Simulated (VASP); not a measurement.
# A VASP study of SmS (r2SCAN + U): structure first, properties next, part 3 of 8

What structure and properties does r2SCAN + U give SmS, and how near are they to the measured ones? The start is a cell from a database of measured crystal structures.

VASP 6.6.1, plane waves and PAW; the level of theory is named at each step.

Still holding for the runs below: The cell holds one magnetic atom, so no antiferromagnetic order fits into it. The k-mesh is coarse for a metal. DFT+U on an f shell has many metastable occupations, and no search among them was made.

So far, moment of the cell, from the last line of the log (μB): step 2 (full relaxation (r2SCAN + U)) 5.87; step 3 (second relaxation) 5.87. The relaxed cell has a = 5.845 Å (conventional setting).

The database entry behind the starting cell differs from later determinations by our own check (inexact against later determinations), so it need not match the best structure at ambient conditions.

## Step 4: Single point with fields (r2SCAN + U)

Level of this step: r2SCAN, DFT+U (Sm f 6 eV), spin-polarised from a ferromagnetic start (one magnetic atom a cell); plane waves and PAW (Sm, S) (VASP).

A single point on the relaxed cell gives a clean self-consistent state, with density, ELF and potential written out.

File INCAR:

```
SYSTEM = SmS
PREC = Accurate
ENCUT = 450
EDIFF = 1E-06
NELM = 150
ISMEAR = 0
SIGMA = 0.05
LREAL = .FALSE.
ALGO = Normal
METAGGA = R2SCAN
LASPH = .TRUE.
NBANDS = 18
ISPIN = 2
MAGMOM = 5 0
LDAU = .TRUE.
LDAUTYPE = 2
LDAUL = 3 -1
LDAUU = 6 0
LDAUJ = 0 0
LDAUPRINT = 1
LMAXMIX = 6
AMIX = 0.2
BMIX = 1E-04
AMIX_MAG = 0.8
BMIX_MAG = 1E-04
LORBIT = 11
LWAVE = .FALSE.
LCHARG = .TRUE.
ISIF = 2
LELF = .TRUE.
LVHAR = .TRUE.
```

File POSCAR:

```
SmS
1.0
    0.0000000000      2.9225601002      2.9225601002
    2.9225601002      0.0000000000      2.9225601002
    2.9225601002      2.9225601002      0.0000000000
Sm S
1 1
Direct
    0.5000000000      0.5000000000      0.5000000000
    0.0000000000      0.0000000000      0.0000000000
```

File KPOINTS:

```
Automatic mesh
0
Gamma
7 7 7
0 0 0
```

The projector-augmented-wave data sets are Sm and S (PBE family, release 64).

On the command line:

```sh
$ mpirun -np 2 vasp_std
```

The log of the run:

```text
[banner, memory and clock lines left out]
running    2 mpi-ranks, on    1 nodes
 distrk:  each k-point on    2 cores,    1 groups
 distr:  one band on    1 cores,    2 groups

 POSCAR found type information on POSCAR SmS
 POSCAR found :  2 types and       2 ions
 [... a notice as in an earlier step ...]

 LDA part: xc-table for (None), standard interpolation
 POSCAR, INCAR and KPOINTS ok, starting setup
 FFT: planning ... GRIDC
 FFT: planning ... GRID_SOFT
 FFT: planning ... GRID
 WAVECAR not read
 entering main loop
       N       E                     dE             d eps       ncg     rms          rms(c)
DAV:   1     0.109657873618E+03    0.10966E+03   -0.78875E+03  1800   0.413E+03
DAV:   2    -0.224294175274E+02   -0.13209E+03   -0.12211E+03  1856   0.341E+02
DAV:   3    -0.431720843650E+02   -0.20743E+02   -0.20231E+02  2416   0.150E+02
DAV:   4    -0.455855914638E+02   -0.24135E+01   -0.23311E+01  2780   0.387E+01
DAV:   5    -0.458311160519E+02   -0.24552E+00   -0.24247E+00  2646   0.106E+01    0.911E+01
DAV:   6    -0.470305008619E+02   -0.11994E+01   -0.42895E+01  1968   0.125E+02    0.439E+01
DAV:   7    -0.460130919925E+02    0.10174E+01   -0.10259E+01  2242   0.894E+01    0.381E+01
DAV:   8    -0.461730374900E+02   -0.15995E+00   -0.80341E-01  2760   0.133E+01    0.242E+01
DAV:   9    -0.465067411506E+02   -0.33370E+00   -0.18358E+00  2600   0.179E+01    0.150E+01
DAV:  10    -0.467186515616E+02   -0.21191E+00   -0.13466E+00  2500   0.151E+01    0.920E+00
DAV:  11    -0.468428602420E+02   -0.12421E+00   -0.25083E-01  2444   0.132E+01    0.522E+00
DAV:  12    -0.468390964536E+02    0.37638E-02   -0.17643E-01  2376   0.131E+01    0.366E+00
DAV:  13    -0.469028559479E+02   -0.63759E-01   -0.71474E-02  2686   0.395E+00    0.146E+00
DAV:  14    -0.468965592361E+02    0.62967E-02   -0.14951E-02  2422   0.500E+00    0.767E-01
DAV:  15    -0.468957896875E+02    0.76955E-03   -0.10572E-02  2620   0.247E+00    0.325E-01
DAV:  16    -0.468968843497E+02   -0.10947E-02   -0.31907E-03  2592   0.180E+00    0.297E-01
DAV:  17    -0.468968452685E+02    0.39081E-04   -0.73757E-04  2618   0.219E-01    0.234E-01
DAV:  18    -0.468968683759E+02   -0.23107E-04   -0.23370E-04  2400   0.443E-01    0.153E-01
DAV:  19    -0.468969503248E+02   -0.81949E-04   -0.21272E-04  2056   0.550E-01    0.801E-02
DAV:  20    -0.468970116735E+02   -0.61349E-04   -0.78914E-05  2456   0.363E-01    0.507E-02
DAV:  21    -0.468970116888E+02   -0.15290E-07   -0.31326E-05  2702   0.135E-01    0.243E-02
DAV:  22    -0.468970133974E+02   -0.17085E-05   -0.45073E-06  2176   0.279E-02    0.150E-02
DAV:  23    -0.468970153856E+02   -0.19883E-05   -0.33190E-06  1788   0.866E-02    0.122E-02
DAV:  24    -0.468970167456E+02   -0.13600E-05   -0.24475E-06  1588   0.312E-02    0.641E-03
DAV:  25    -0.468970174451E+02   -0.69952E-06   -0.12944E-06  1468   0.196E-02
   1 F= -.46897017E+02 E0= -.46894064E+02  d E =-.590772E-02  mag=     5.8720
```

The job ended after 69 s (2 MPI ranks of Intel Xeon 6975P-C (Granite Rapids), shared host; peak memory 0.32 GiB; 2.3 min of CPU time).

Parts of OUTCAR (step 4):

```text
  LATTYP: Found a face centered cubic cell.
 ALAT       =     5.8451202004

The static configuration has the point symmetry O_h .

 Found     20 irreducible k-points:

   NELECT =      22.0000    total number of electrons

atom =   1  type =  1  l = 3

 onsite density matrix

spin component  1

  0.8190  0.0000  0.2100  0.0000 -0.0000 -0.0000  0.0000
  0.0000  0.9831  0.0000  0.0000 -0.0000 -0.0000 -0.0000
  0.2100  0.0000  0.7106  0.0000 -0.0000 -0.0000 -0.0000
  0.0000  0.0000  0.0000  0.9817  0.0000 -0.0000  0.0000
 -0.0000 -0.0000 -0.0000  0.0000  0.7106  0.0000 -0.2100
 -0.0000 -0.0000 -0.0000 -0.0000  0.0000  0.5479 -0.0000
  0.0000 -0.0000 -0.0000  0.0000 -0.2100 -0.0000  0.8190

spin component  2

  0.0024  0.0000  0.0011  0.0000  0.0000  0.0000  0.0000
  0.0000  0.0001  0.0000 -0.0000  0.0000 -0.0000  0.0000
  0.0011  0.0000  0.0018  0.0000  0.0000  0.0000 -0.0000
  0.0000 -0.0000  0.0000  0.0033  0.0000  0.0000  0.0000
  0.0000  0.0000  0.0000  0.0000  0.0018  0.0000 -0.0011
  0.0000 -0.0000  0.0000  0.0000  0.0000  0.0009 -0.0000
  0.0000  0.0000 -0.0000  0.0000 -0.0011 -0.0000  0.0024

 occupancies and eigenvectors

  o =  0.0001  v =  0.0000  0.0000  0.0000  0.0000  0.0000  0.0000  0.0000 -0.0000  1.0000 -0.0000  0.0000 -0.0000  0.0000 -0.0000      0.0000  0.0000  0.0000  0.0000  0.0000  0.0000  0.0000  0.0000  0.0000  0.0000  0.0000  0.0000  0.0000  0.0000
  o =  0.0009  v =  0.0000  0.0000  0.0000  0.0000  0.0000  0.0000  0.0000 -0.0011 -0.0000  0.0015 -0.0000  0.0002  1.0000  0.0002      0.0000  0.0000  0.0000  0.0000  0.0000  0.0000  0.0000  0.0000  0.0000  0.0000  0.0000  0.0000  0.0000  0.0000
  o =  0.0009  v =  0.0000  0.0000  0.0000  0.0000  0.0000  0.0000  0.0000  0.6124 -0.0000 -0.7906  0.0000  0.0008  0.0019  0.0006      0.0000  0.0000  0.0000  0.0000  0.0000  0.0000  0.0000  0.0000  0.0000  0.0000  0.0000  0.0000  0.0000  0.0000
  o =  0.0009  v =  0.0000  0.0000  0.0000  0.0000  0.0000  0.0000  0.0000 -0.0006 -0.0000  0.0008 -0.0000  0.7906 -0.0003  0.6124      0.0000  0.0000  0.0000  0.0000  0.0000  0.0000  0.0000  0.0000  0.0000  0.0000  0.0000  0.0000  0.0000  0.0000
  o =  0.0033  v =  0.0000  0.0000  0.0000  0.0000  0.0000  0.0000  0.0000 -0.7904 -0.0000 -0.6123  0.0018  0.0120 -0.0000 -0.0155      0.0000  0.0000  0.0000  0.0000  0.0000  0.0000  0.0000  0.0000  0.0000  0.0000  0.0000  0.0000  0.0000  0.0000
  o =  0.0033  v =  0.0000  0.0000  0.0000  0.0000  0.0000  0.0000  0.0000  0.0155 -0.0000  0.0120 -0.0012  0.6123  0.0000 -0.7904      0.0000  0.0000  0.0000  0.0000  0.0000  0.0000  0.0000  0.0000  0.0000  0.0000  0.0000  0.0000  0.0000  0.0000
  o =  0.0033  v =  0.0000  0.0000  0.0000  0.0000  0.0000  0.0000  0.0000  0.0015 -0.0000  0.0011  1.0000  0.0007  0.0000 -0.0009      0.0000  0.0000  0.0000  0.0000  0.0000  0.0000  0.0000  0.0000  0.0000  0.0000  0.0000  0.0000  0.0000  0.0000
  o =  0.5479  v =  0.0039 -0.0000 -0.0050 -0.0000  0.6767 -0.5170  0.5242  0.0000  0.0000  0.0000  0.0000  0.0000  0.0000  0.0000      0.0000  0.0000  0.0000  0.0000  0.0000  0.0000  0.0000  0.0000  0.0000  0.0000  0.0000  0.0000  0.0000  0.0000
  o =  0.5479  v =  0.6095 -0.0000 -0.7869 -0.0000 -0.0434 -0.0787 -0.0337  0.0000  0.0000  0.0000  0.0000  0.0000  0.0000  0.0000      0.0000  0.0000  0.0000  0.0000  0.0000  0.0000  0.0000  0.0000  0.0000  0.0000  0.0000  0.0000  0.0000  0.0000
  o =  0.5479  v =  0.0587 -0.0000 -0.0757  0.0000  0.4064  0.8524  0.3148  0.0000  0.0000  0.0000  0.0000  0.0000  0.0000  0.0000      0.0000  0.0000  0.0000  0.0000  0.0000  0.0000  0.0000  0.0000  0.0000  0.0000  0.0000  0.0000  0.0000  0.0000
  o =  0.9817  v =  0.0026 -0.0000  0.0020 -0.6766  0.4509  0.0000 -0.5821  0.0000  0.0000  0.0000  0.0000  0.0000  0.0000  0.0000      0.0000  0.0000  0.0000  0.0000  0.0000  0.0000  0.0000  0.0000  0.0000  0.0000  0.0000  0.0000  0.0000  0.0000
  o =  0.9817  v = -0.0011 -0.0000 -0.0008  0.7364  0.4143 -0.0000 -0.5349  0.0000  0.0000  0.0000  0.0000  0.0000  0.0000  0.0000      0.0000  0.0000  0.0000  0.0000  0.0000  0.0000  0.0000  0.0000  0.0000  0.0000  0.0000  0.0000  0.0000  0.0000
  o =  0.9817  v =  0.7906  0.0000  0.6124  0.0032 -0.0009 -0.0000  0.0012  0.0000  0.0000  0.0000  0.0000  0.0000  0.0000  0.0000      0.0000  0.0000  0.0000  0.0000  0.0000  0.0000  0.0000  0.0000  0.0000  0.0000  0.0000  0.0000  0.0000  0.0000
  o =  0.9831  v =  0.0000 -1.0000  0.0000 -0.0000 -0.0000  0.0000  0.0000  0.0000  0.0000  0.0000  0.0000  0.0000  0.0000  0.0000      0.0000  0.0000  0.0000  0.0000  0.0000  0.0000  0.0000  0.0000  0.0000  0.0000  0.0000  0.0000  0.0000  0.0000

 E-fermi :   5.1014

 spin component 1
 k-point     1 :       0.0000    0.0000    0.0000
  band No.  band energies     occupation
    ...
      8       0.7838      1.00000
      9       1.0159      1.00000
     10       2.7917      1.00000
     11       2.7917      1.00000
     12       2.7917      1.00000
     13       5.1720      0.02301
     14       5.1724      0.02236
     15       5.1724      0.02236
     16       5.8487      0.00000
     17       5.8487      0.00000
    ...

 k-point     2 :       0.1429    0.0000    0.0000
  band No.  band energies     occupation
    ...
     10       2.2069      1.00000
     11       2.3812      1.00000
     12       2.3812      1.00000
     13       5.0993      0.52392
     14       5.0996      0.52095
     15       5.1734      0.02086
     16       6.0188      0.00000
     17       6.2849      0.00000
     18       6.2849      0.00000

 k-point     3 :       0.2857    0.0000    0.0000
  band No.  band energies     occupation
    ...
     10       1.6711      1.00000
     11       1.7966      1.00000
     12       1.7966      1.00000
     13       5.0270      0.98239
     14       5.0272      0.98208
     15       5.1760      0.01740
     16       6.5125      0.00000
     17       7.2991      0.00000
     18       7.2991      0.00000

 k-point     4 :       0.4286    0.0000    0.0000
  band No.  band energies     occupation
    ...
     10       1.5052      1.00000
     11       1.5179      1.00000
     12       1.5179      1.00000
     13       4.9977      0.99832
     14       4.9980      0.99828
     15       5.1784      0.01477
     16       7.5526      0.00000
     17       8.4850      0.00000
     18       8.4860      0.00000

  Total        0.0366213      0.0366213      0.0366213      0.0000000      0.0000000     -0.0000000
  in kB        1.1752343      1.1752343      1.1752343      0.0000000      0.0000000     -0.0000000
  external PRESSURE =       1.1752343 kB  Pullay stress =       0.0000000 kB

  energy-cutoff  :      450.00
  volume of cell :       49.93
      direct lattice vectors                 reciprocal lattice vectors
     0.000000000  2.922560100  2.922560100    -0.171082880  0.171082880  0.171082880
     2.922560100  0.000000000  2.922560100     0.171082880 -0.171082880  0.171082880
     2.922560100  2.922560100  0.000000000     0.171082880  0.171082880 -0.171082880

 POSITION                                       TOTAL-FORCE (eV/Angst)
 -----------------------------------------------------------------------------------
      2.92256      2.92256      2.92256        -0.000000      0.000000      0.000000
      0.00000      0.00000      0.00000         0.000000      0.000000      0.000000
 -----------------------------------------------------------------------------------
    total drift:                                0.000000     -0.000000      0.000000

  FREE ENERGIE OF THE ION-ELECTRON SYSTEM (eV)
  ---------------------------------------------------
  free  energy   TOTEN  =       -46.8970174451 eV

  energy  without entropy=      -46.8911097252  energy(sigma->0) =      -46.89406359

 total charge
# of ion       s       p       d       f       tot
--------------------------------------------------
    1        2.037   5.729   0.354   5.577  13.697
    2        1.307   2.481   0.000   0.000   3.787
--------------------------------------------------
tot          3.343   8.210   0.354   5.577  17.484

[... 7 parts as in an earlier step ...]

[... 9 further parts left out ...]
```

With spin, VASP writes an ELF for each channel.

This step gave:

* SCF cycles: 25
* Fermi energy: 5.101 eV
* pressure: 0.1175 GPa

Valence electrons inside each PAW sphere by angular momentum. Sphere charges, by row:

| atom | s (e) | p (e) | d (e) | f (e) | tot (e) |
| --- | --- | --- | --- | --- | --- |
| Sm1 | 2.037 | 5.729 | 0.354 | 5.577 | 13.7 |
| S2 | 1.307 | 2.481 | 0 | 0 | 3.787 |

Spin density in the ac plane of the conventional cell at fractional y = 0.000, with atoms of Sm and S within 0.2 Å of it.

Ten even steps from '_' (0.0 e/Å³) to '@' (7.9 e/Å³), each cell a mean:
```
____________..**%%--____________
______________..::______________
________________________________
________________________________
________________________________
________________________________
==..__________________________--
@@==________________________::%%
%%--________________________..**
::____________________________..
________________________________
________________________________
________________________________
________________________________
______________--==..____________
____________::%%@@==____________
```
Columns run along a (5.8 Å), rows up along c (5.8 Å), edges of the conventional cell, whose origin can differ from the input's. Atoms in or near the plane, at fractional coordinates: Sm at (0.50, 0.00), Sm at (0.00, 0.50), S at (0.00, 0.00), S at (0.50, 0.50).

ELF of down spins in the ac plane of the conventional cell at fractional y = 0.000, with atoms of Sm and S within 0.2 Å of it. It is the smooth field of the valence electrons, not physical close to the nuclei.

Ten even steps from '_' (0.04) to '@' (0.86), each cell a mean:
```
++%%@@**..**@@##**@@@@::--@@@@**
@@@@@@**__==@@@@@@@@##..--%%@@@@
@@%%##==__..==**##++::__::**%%@@
----::..______......______::----
--::____..==********++::____..::
@@%%==__::##@@@@@@@@%%++__::##@@
%%@@%%::--%%@@%%%%@@@@**..++@@@@
--%%@@----@@@@++--%%@@**..##@@**
**@@@@::--@@@@**++%%@@**..**@@##
@@@@##..--%%@@@@@@@@@@**__==@@@@
##++::__::**%%@@@@%%##==__..==**
....______::--------::..______..
****++::____..::--::____..==****
@@@@%%++__::##@@@@%%==__::##@@@@
%%@@@@**..++@@@@%%@@%%::--%%@@%%
--%%@@**..##@@**--%%@@----@@@@++
```
Columns run along a (5.8 Å), rows up along c (5.8 Å), edges of the conventional cell, whose origin can differ from the input's. Atoms in or near the plane, at fractional coordinates: Sm at (0.50, 0.00), Sm at (0.00, 0.50), S at (0.00, 0.00), S at (0.50, 0.50).

Valence density in the ac plane of the conventional cell at fractional y = 0.000, with atoms of Sm and S within 0.2 Å of it. It is the smooth field of the valence electrons, not physical close to the nuclei.

Ten even steps from '_' (0.1 e/Å³) to '@' (7.7 e/Å³), each cell a mean:
```
__..________==%%@@**..______..__
....________..====::__________..
________________..______________
________________________________
________________________________
::..__________________________..
##==..______........________::**
@@##::______..____..______..==@@
@@**..______..____..________==%%
==::__________......________..==
..______________________________
________________________________
________________________________
______________..::..____________
....________::**##==..______....
__..______..==@@@@##::______..__
```
Columns run along a (5.8 Å), rows up along c (5.8 Å), edges of the conventional cell, whose origin can differ from the input's. Atoms in or near the plane, at fractional coordinates: Sm at (0.50, 0.00), Sm at (0.00, 0.50), S at (0.00, 0.00), S at (0.50, 0.50).

In this run the pressure is 0.12 GPa, small enough to go on.

[end of part 3 of 8]

[Lines on the potential files, build, host, timing and source positions are cut from VASP's logs without a mark.]

[Logs are printed without paths, hosts, clocks, repeated set-up lines and the standing remarks that a program may print on its own settings, such as how far it seeks lower states.]

[Hosts, paths, dates, database ids (printed as entryN), source tags and the programs' standing remarks are cut or masked in the printed files.]

[A measured line is paired with the nearest computed mode of its activity, which favours agreement.]

[In band tables of VASP the shares of atoms and orbitals are scaled to a sum of 1 inside the atoms' spheres.]
